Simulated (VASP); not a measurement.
**Which magnetic order does Fe2O3 (Hematite) take?**

Wanted: the lowest of several collinear orders of Fe2O3 (Hematite). The start is a cell from a database of measured crystal structures.

Main program and level: VASP 6.6.1; r2SCAN, DFT+U (Fe d 5 eV), spin-polarised, from parallel moments; plane waves and PAW (Fe, O), in the first sound run; inputs show where later runs differ.

This is a report of a sequence of runs, with most program output left out.

## Step 1: The starting structure

The structure is trigonal, space group R-3c (No. 167). The conventional cell has a = 5.038 Å, b = 5.038 Å, c = 13.772 Å, α = 90.00°, β = 90.00°, γ = 120.00°. Nearest to Fe lie 6 O at 1.95 to 2.12 Å. Nearest to O lie 4 Fe at 1.95 to 2.12 Å. Farther neighbours and most contacts between anions are not listed.

## Step 2: Magnetic order, start order fm, signs ++++

Each run starts from other signs of the moments at the same geometry and cutoff; gentle mixing helps it keep them. Any wave vector in a name is a fraction of the reciprocal vectors of the first cell as typed.

Contents of INCAR:

```
SYSTEM = Fe2O3
PREC = Normal
ENCUT = 480
EDIFF = 1E-06
NELM = 150
ISMEAR = 0
SIGMA = 0.05
LREAL = .FALSE.
ALGO = Normal
METAGGA = R2SCAN
LASPH = .TRUE.
NBANDS = 49
ISPIN = 2
MAGMOM = 3 3 3 3 0 0 0 0 0 0
LDAU = .TRUE.
LDAUTYPE = 2
LDAUL = 2 -1
LDAUU = 5 0
LDAUJ = 0 0
LDAUPRINT = 1
LMAXMIX = 4
LORBIT = 11
LWAVE = .FALSE.
LCHARG = .TRUE.
KPAR = 2
AMIX = 0.2
BMIX = 1E-04
AMIX_MAG = 0.8
BMIX_MAG = 1E-04
```

Contents of POSCAR:

```
Fe2O3
1.0
    2.5190000000      1.4543453281      4.5906666667
   -2.5190000000      1.4543453281      4.5906666667
    0.0000000000     -2.9086906562      4.5906666667
Fe O
4 6
Direct
    0.3553000000      0.3553000000      0.3553000000
    0.1447000000      0.1447000000      0.1447000000
    0.6447000000      0.6447000000      0.6447000000
    0.8553000000      0.8553000000      0.8553000000
    0.5559000000      0.2500000000      0.9441000000
    0.2500000000      0.9441000000      0.5559000000
    0.9441000000      0.5559000000      0.2500000000
    0.4441000000      0.7500000000      0.0559000000
    0.7500000000      0.0559000000      0.4441000000
    0.0559000000      0.4441000000      0.7500000000
```

Contents of KPOINTS:

```
Automatic mesh
0
Gamma
4 4 4
0 0 0
```

Potentials, in the order of the species: Fe and O (PBE family, release 64).

Command:

```sh
mpirun -np 2 vasp_std
```

Wall time 5 min (2 MPI ranks of AMD EPYC 7R43, shared host); peak memory 0.42 GiB.

The magnetic state follows from one typed start and may not be the lowest. The gap is read on the k-mesh alone, so it is an upper bound where the band edges lie off the mesh. The PAW data sets were made with PBE, which is usual practice but a small mismatch for other functionals.

A gap read on the k-mesh alone can miss the band edges.

This step gave:

- electronic cycles: 20
- electrons: 68
- free energy (TOTEN): -102.7931 eV
- Fermi energy: 3.472 eV
- moment of the cell, from the last line of the log: 20 μB
- metallic: no
- gap on the k-mesh: 2.583 eV
- least direct gap on the k-mesh: 2.745 eV

Spin moment in the PAW sphere by atom:

```
atom  spin moment in the PAW sphere (μB)
 Fe1                                4.49
 Fe2                                4.49
 Fe3                                4.49
 Fe4                                4.49
  O5                                0.31
  O6                                0.31
  O7                                0.31
  O8                                0.31
  O9                                0.31
 O10                                0.31
```

Force by atom:

```
atom  x (eV/Å)  y (eV/Å)  z (eV/Å)   size
 Fe1     0.000     0.000    -0.501  0.501
 Fe2     0.000     0.000     0.501  0.501
 Fe3     0.000     0.000     0.501  0.501
 Fe4     0.000     0.000    -0.501  0.501
  O5    -0.117    -0.203     0.000  0.234
  O6    -0.117     0.203     0.000  0.234
  O7     0.234     0.000     0.000  0.234
  O8     0.117     0.203     0.000  0.234
  O9     0.117    -0.203     0.000  0.234
 O10    -0.234     0.000     0.000  0.234
```

Spin density in the ac plane of the conventional cell at fractional y = 0.000, with atoms of Fe and O within 0.2 Å of it.

Ten even steps from '_' (0.0 e/Å³) to '@' (5.7 e/Å³), each cell a mean:
```
____________________________
____________________________
==::____________________..--
@@==____________________::##
::..______________________..
____________________________
____________________________
==::______________________--
@@==____________________::##
::..______________________::
____________________________
____________________________
____________________________
____________________________
==::______________________--
@@==____________________::##
::________________________..
____________________________
____________________________
==..______________________--
@@==____________________::##
::..______________________::
____________________________
____________________________
```
Columns run along a (5.0 Å), rows up along c (13.8 Å), edges of the conventional cell, whose origin can differ from the input's. Atoms in or near the plane, at fractional coordinates: Fe at (0.00, 0.86), Fe at (0.00, 0.64), Fe at (0.00, 0.14), Fe at (0.00, 0.36), O at (0.64, 0.42), O at (0.67, 0.08), O at (0.69, 0.75), O at (0.36, 0.58), O at (0.33, 0.92), O at (0.31, 0.25).

Valence density in the ac plane of the conventional cell at fractional y = 0.000, with atoms of Fe and O within 0.2 Å of it. It is the smooth field of the valence electrons, not physical close to the nuclei.

Values in e/Å³, 24 rows by 14 columns, each cell a mean:
```
0.0 0.1 0.1 0.4 0.9 1.0 0.6 0.2 0.1 0.1 0.1 0.1 0.0 0.0
0.2 0.2 0.5 1.9 5.0 5.5 2.3 0.5 0.1 0.1 0.1 0.1 0.1 0.2
3.3 1.7 0.7 1.5 3.7 4.0 1.7 0.4 0.1 0.1 0.1 0.2 0.8 2.6
6.6 3.1 0.6 0.3 0.5 0.5 0.3 0.1 0.1 0.1 0.2 0.3 1.6 5.3
1.6 0.8 0.2 0.1 0.1 0.1 0.1 0.2 0.5 1.0 1.0 0.6 0.6 1.3
0.2 0.2 0.2 0.1 0.1 0.1 0.1 0.5 2.3 5.6 5.4 2.1 0.5 0.2
0.2 0.2 0.2 0.1 0.1 0.1 0.1 0.4 1.8 4.2 4.0 1.6 0.5 0.3
3.0 1.4 0.3 0.1 0.1 0.1 0.1 0.2 0.3 0.5 0.5 0.4 0.9 2.4
6.7 3.2 0.7 0.6 0.9 1.0 0.5 0.2 0.1 0.1 0.1 0.3 1.6 5.4
1.8 0.9 0.7 1.9 5.0 5.5 2.3 0.5 0.1 0.1 0.1 0.1 0.5 1.4
0.1 0.1 0.4 1.4 3.6 4.0 1.8 0.4 0.1 0.1 0.1 0.1 0.1 0.1
0.0 0.0 0.1 0.2 0.5 0.5 0.4 0.2 0.1 0.1 0.1 0.1 0.0 0.0
0.0 0.0 0.1 0.1 0.1 0.1 0.2 0.4 0.8 1.1 0.6 0.2 0.1 0.0
0.2 0.2 0.1 0.1 0.1 0.1 0.3 1.2 4.1 5.8 3.3 0.9 0.3 0.2
3.3 1.5 0.3 0.1 0.1 0.1 0.2 0.9 3.1 4.3 2.5 0.9 1.0 2.7
6.6 3.2 0.6 0.2 0.1 0.1 0.1 0.2 0.4 0.5 0.4 0.4 1.6 5.3
1.6 0.9 0.5 0.8 1.1 0.7 0.3 0.1 0.1 0.1 0.1 0.2 0.4 1.2
0.2 0.3 1.1 3.9 6.2 4.0 1.1 0.2 0.1 0.1 0.1 0.1 0.2 0.2
0.2 0.3 0.9 2.9 4.6 2.9 0.8 0.2 0.1 0.1 0.1 0.1 0.2 0.2
3.0 1.5 0.5 0.5 0.5 0.4 0.2 0.1 0.1 0.1 0.1 0.2 0.7 2.4
6.7 3.2 0.6 0.1 0.1 0.1 0.1 0.3 0.8 1.0 0.7 0.5 1.7 5.4
1.8 0.8 0.2 0.1 0.1 0.1 0.2 1.2 4.1 5.8 3.3 1.0 0.7 1.4
0.1 0.1 0.1 0.1 0.1 0.1 0.2 0.9 3.0 4.3 2.4 0.7 0.2 0.1
0.0 0.0 0.1 0.1 0.1 0.1 0.2 0.3 0.5 0.5 0.3 0.1 0.1 0.0
```
Columns run along a (5.0 Å), rows up along c (13.8 Å), edges of the conventional cell, whose origin can differ from the input's. Atoms in or near the plane, at fractional coordinates: Fe at (0.00, 0.86), Fe at (0.00, 0.64), Fe at (0.00, 0.14), Fe at (0.00, 0.36), O at (0.64, 0.42), O at (0.67, 0.08), O at (0.69, 0.75), O at (0.36, 0.58), O at (0.33, 0.92), O at (0.31, 0.25).

The largest moment at the end is 4.49 μB, and the moments of the cell sum to 20.00 μB.

## Step 3: Magnetic order, start order AFM 1, signs ++--

This step: r2SCAN, DFT+U (Fe d 5 eV), spin-polarised, from moments of both signs; plane waves and PAW (Fe, O) (VASP 6.6.1).

INCAR, as its differences from that of step 2:

```diff
@@ -13,3 +13,3 @@
 ISPIN = 2
-MAGMOM = 3 3 3 3 0 0 0 0 0 0
+MAGMOM = 3 3 -3 -3 0 0 0 0 0 0
 LDAU = .TRUE.
```

POSCAR is that of step 2.

KPOINTS is that of step 2.

Command:

```sh
mpirun -np 2 vasp_std
```

The job ended after 5.1 min (2 MPI ranks; peak memory 0.4 GiB; 10 min of CPU time).

This step gave:

* free energy (TOTEN): -103.1268 eV
* Fermi energy: 3.439 eV
* gap on the k-mesh: 3.087 eV
* least direct gap on the k-mesh: 3.246 eV

Spin moment in the PAW sphere by atom:

```
atom  spin moment in the PAW sphere (μB)
 Fe1                                4.43
 Fe2                                4.43
 Fe3                               -4.43
 Fe4                               -4.43
  O5                               -0.06
  O6                               -0.06
  O7                               -0.06
  O8                                0.06
  O9                                0.06
 O10                                0.06
```

Force by atom:

```
atom  x (eV/Å)  y (eV/Å)  z (eV/Å)   size
 Fe1     0.000     0.000    -0.586  0.586
 Fe2     0.000     0.000     0.586  0.586
 Fe3     0.000     0.000     0.586  0.586
 Fe4     0.000     0.000    -0.586  0.586
  O5    -0.150    -0.259     0.000  0.299
  O6    -0.150     0.259     0.000  0.299
  O7     0.299     0.000     0.000  0.299
  O8     0.150     0.259     0.000  0.299
  O9     0.150    -0.259     0.000  0.299
 O10    -0.299     0.000     0.000  0.299
```

Spin density in the ac plane of the conventional cell at fractional y = 0.000, with atoms of Fe and O within 0.2 Å of it.

Ten even steps from '_' (-5.7 e/Å³) to '@' (5.7 e/Å³), each cell a mean:
```
++++======++++++++++++++++++
++++++++++++++++++++++++++++
##**++++++++++++++++++++++**
@@##++++==++++++++++++++**%%
**++++++++==++++++++==++++++
++++======++++++====++++==++
++++++++==++++++====++++++++
##**++++++==++++++++==++++**
@@##++++==++++++++++++++**%%
**++++++++++++++++++++++++**
++++++++++++++++++++++++++++
++++======++++++++++++++++++
====++++==========++++++++==
========++==================
::--======================--
__::==============++====--..
--====++++====++++++========
====++==++++++==++++++++====
====++==++++++==++++++======
::======++====++++++======--
__::======++======++++==--..
--========================--
======++++==================
==++++++==========++++++++++
```
Columns run along a (5.0 Å), rows up along c (13.8 Å), edges of the conventional cell, whose origin can differ from the input's. Atoms in or near the plane, at fractional coordinates: Fe at (0.00, 0.86), Fe at (0.00, 0.64), Fe at (0.00, 0.14), Fe at (0.00, 0.36), O at (0.64, 0.42), O at (0.67, 0.08), O at (0.69, 0.75), O at (0.36, 0.58), O at (0.33, 0.92), O at (0.31, 0.25).

Valence density in the ac plane of the conventional cell at fractional y = 0.000, with atoms of Fe and O within 0.2 Å of it. It is the smooth field of the valence electrons, not physical close to the nuclei.

Values in e/Å³, 24 rows by 14 columns, each cell a mean:
```
0.0 0.1 0.1 0.4 0.9 1.0 0.6 0.2 0.1 0.1 0.1 0.1 0.0 0.0
0.2 0.2 0.5 1.9 5.0 5.4 2.3 0.5 0.1 0.1 0.1 0.1 0.1 0.2
3.3 1.7 0.7 1.5 3.7 4.0 1.7 0.4 0.1 0.1 0.1 0.2 0.8 2.6
6.6 3.1 0.6 0.3 0.5 0.5 0.3 0.1 0.1 0.1 0.2 0.3 1.6 5.3
1.6 0.8 0.2 0.1 0.1 0.1 0.1 0.2 0.5 1.0 1.0 0.6 0.6 1.3
0.2 0.2 0.2 0.1 0.1 0.1 0.1 0.5 2.3 5.6 5.4 2.1 0.5 0.2
0.2 0.2 0.2 0.1 0.1 0.1 0.1 0.4 1.7 4.2 4.0 1.6 0.5 0.3
3.0 1.4 0.3 0.1 0.1 0.1 0.1 0.2 0.3 0.5 0.5 0.4 0.9 2.4
6.7 3.2 0.7 0.6 0.9 1.0 0.5 0.2 0.1 0.1 0.1 0.3 1.6 5.4
1.8 0.9 0.7 1.9 5.0 5.5 2.3 0.5 0.1 0.1 0.1 0.1 0.5 1.4
0.1 0.1 0.4 1.4 3.6 4.0 1.8 0.4 0.1 0.1 0.1 0.1 0.1 0.1
0.0 0.0 0.1 0.2 0.5 0.5 0.4 0.2 0.1 0.1 0.1 0.1 0.0 0.0
0.0 0.0 0.1 0.1 0.1 0.1 0.2 0.4 0.8 1.1 0.6 0.2 0.1 0.0
0.2 0.2 0.1 0.1 0.1 0.1 0.3 1.2 4.1 5.8 3.3 0.9 0.3 0.2
3.3 1.5 0.3 0.1 0.1 0.1 0.2 0.9 3.1 4.3 2.5 0.9 1.0 2.7
6.6 3.2 0.6 0.2 0.1 0.1 0.1 0.2 0.4 0.5 0.4 0.4 1.6 5.3
1.6 0.9 0.5 0.8 1.1 0.7 0.3 0.1 0.1 0.1 0.1 0.2 0.4 1.2
0.2 0.3 1.1 3.9 6.2 3.9 1.1 0.2 0.1 0.1 0.1 0.1 0.2 0.2
0.2 0.3 0.9 2.9 4.6 2.9 0.8 0.2 0.1 0.1 0.1 0.1 0.2 0.2
3.0 1.5 0.5 0.5 0.5 0.4 0.2 0.1 0.1 0.1 0.1 0.2 0.7 2.4
6.7 3.2 0.6 0.1 0.1 0.1 0.1 0.3 0.8 1.0 0.7 0.5 1.7 5.4
1.8 0.8 0.2 0.1 0.1 0.1 0.2 1.2 4.2 5.8 3.3 1.0 0.7 1.4
0.1 0.1 0.1 0.1 0.1 0.1 0.2 0.9 3.0 4.3 2.4 0.7 0.2 0.1
0.0 0.0 0.0 0.1 0.1 0.1 0.2 0.3 0.5 0.5 0.3 0.1 0.1 0.0
```
Columns run along a (5.0 Å), rows up along c (13.8 Å), edges of the conventional cell, whose origin can differ from the input's. Atoms in or near the plane, at fractional coordinates: Fe at (0.00, 0.86), Fe at (0.00, 0.64), Fe at (0.00, 0.14), Fe at (0.00, 0.36), O at (0.64, 0.42), O at (0.67, 0.08), O at (0.69, 0.75), O at (0.36, 0.58), O at (0.33, 0.92), O at (0.31, 0.25).

The largest moment at the end is 4.43 μB, and the moments of the cell sum to 0.00 μB.

## Step 4: Magnetic order, start order AFM 2, signs +-+-

INCAR, as its differences from that of step 3:

```diff
@@ -13,3 +13,3 @@
 ISPIN = 2
-MAGMOM = 3 3 -3 -3 0 0 0 0 0 0
+MAGMOM = 3 -3 3 -3 0 0 0 0 0 0
 LDAU = .TRUE.
@@ -23,3 +23,3 @@
 LWAVE = .FALSE.
-LCHARG = .TRUE.
+LCHARG = .FALSE.
 KPAR = 2
```

POSCAR is that of step 3.

KPOINTS is that of step 3.

Command:

```sh
mpirun -np 2 vasp_std
```

Wall time 4.8 min (2 MPI ranks); peak memory 0.42 GiB.

Spin moment in the PAW sphere by atom:

```
atom  spin moment in the PAW sphere (μB)
 Fe1                                4.39
 Fe2                               -4.39
 Fe3                                4.39
 Fe4                               -4.39
  O5                                0.00
  O6                                0.00
  O7                                0.00
  O8                                0.00
  O9                                0.00
 O10                                0.00
```

The largest moment at the end is 4.39 μB, and the moments of the cell sum to 0.00 μB.

## Step 5: Magnetic order, start order AFM 3, signs +--+

INCAR, as its differences from that of step 4:

```diff
@@ -13,3 +13,3 @@
 ISPIN = 2
-MAGMOM = 3 -3 3 -3 0 0 0 0 0 0
+MAGMOM = 3 -3 -3 3 0 0 0 0 0 0
 LDAU = .TRUE.
```

POSCAR is that of step 4.

KPOINTS is that of step 4.

Command:

```sh
mpirun -np 2 vasp_std
```

The job ended after 5.6 min (2 MPI ranks; peak memory 0.41 GiB).

Spin moment in the PAW sphere by atom:

```
atom  spin moment in the PAW sphere (μB)
 Fe1                                4.45
 Fe2                               -4.45
 Fe3                               -4.45
 Fe4                                4.45
  O5                                0.00
  O6                                0.00
  O7                                0.00
  O8                                0.00
  O9                                0.00
 O10                                0.00
```

The largest moment at the end is 4.45 μB, and the moments of the cell sum to 0.00 μB.

## Step 6: Magnetic order, start order ferri 4, signs +++-

INCAR, as its differences from that of step 5:

```diff
@@ -13,3 +13,3 @@
 ISPIN = 2
-MAGMOM = 3 -3 -3 3 0 0 0 0 0 0
+MAGMOM = 3 3 3 -3 0 0 0 0 0 0
 LDAU = .TRUE.
```

POSCAR is that of step 5.

KPOINTS is that of step 5.

Command:

```sh
mpirun -np 2 vasp_std
```

It took 5.5 min on 2 MPI ranks; peak memory 0.42 GiB.

Spin moment in the PAW sphere by atom:

```
atom  spin moment in the PAW sphere (μB)
 Fe1                                4.43
 Fe2                                4.49
 Fe3                                4.45
 Fe4                               -4.39
  O5                                0.12
  O6                                0.12
  O7                                0.12
  O8                                0.19
  O9                                0.19
 O10                                0.19
```

The largest moment at the end is 4.49 μB, and the moments of the cell sum to 10.00 μB.

## Step 7: Comparing the runs

Times are for 2 MPI ranks of AMD EPYC 7R43, shared host. The runs compared:

```
no.  start order  energy at zero smearing less the lowest (eV)  moment of the cell, from the last line of the log (μB)     time  memory (GiB)
  1           fm                                        0.6173                                                      20    5 min          0.42
  2        afm 1                                        0.2836                                                       0  5.1 min           0.4
  3        afm 2                                             0                                                       0  4.8 min          0.42
  4        afm 3                                        0.3922                                                       0  5.6 min          0.41
  5      ferri 4                                        0.3215                                                      10  5.5 min          0.42
```

## Step 8: No spin polarisation

This step: r2SCAN, DFT+U (Fe d 5 eV), no spin polarisation; plane waves and PAW (Fe, O) (VASP 6.6.1).

A run without spin shows what magnetism as such gains.

INCAR, as its differences from that of step 6:

```diff
@@ -11,5 +11,3 @@
 LASPH = .TRUE.
-NBANDS = 49
-ISPIN = 2
-MAGMOM = 3 3 3 -3 0 0 0 0 0 0
+NBANDS = 44
 LDAU = .TRUE.
```

POSCAR is that of step 6.

KPOINTS is that of step 6.

Command:

```sh
mpirun -np 2 vasp_std
```

Run time: 2.9 min. Hardware: 2 MPI ranks; peak memory 0.31 GiB.

(Continued in part 2 of 2.)

[Lines on the potential files, build, host, timing and source positions are cut from VASP's logs without a mark.]

[Logs are printed without paths, hosts, clocks, repeated set-up lines and the standing remarks that a program may print on its own settings, such as how far it seeks lower states.]

[Hosts, paths, dates, database ids (printed as entryN), source tags and the programs' standing remarks are cut or masked in the printed files.]

[Runs that stopped without an error message from VASP are left out.]

[In band tables of VASP the shares of atoms and orbitals are scaled to a sum of 1 inside the atoms' spheres.]
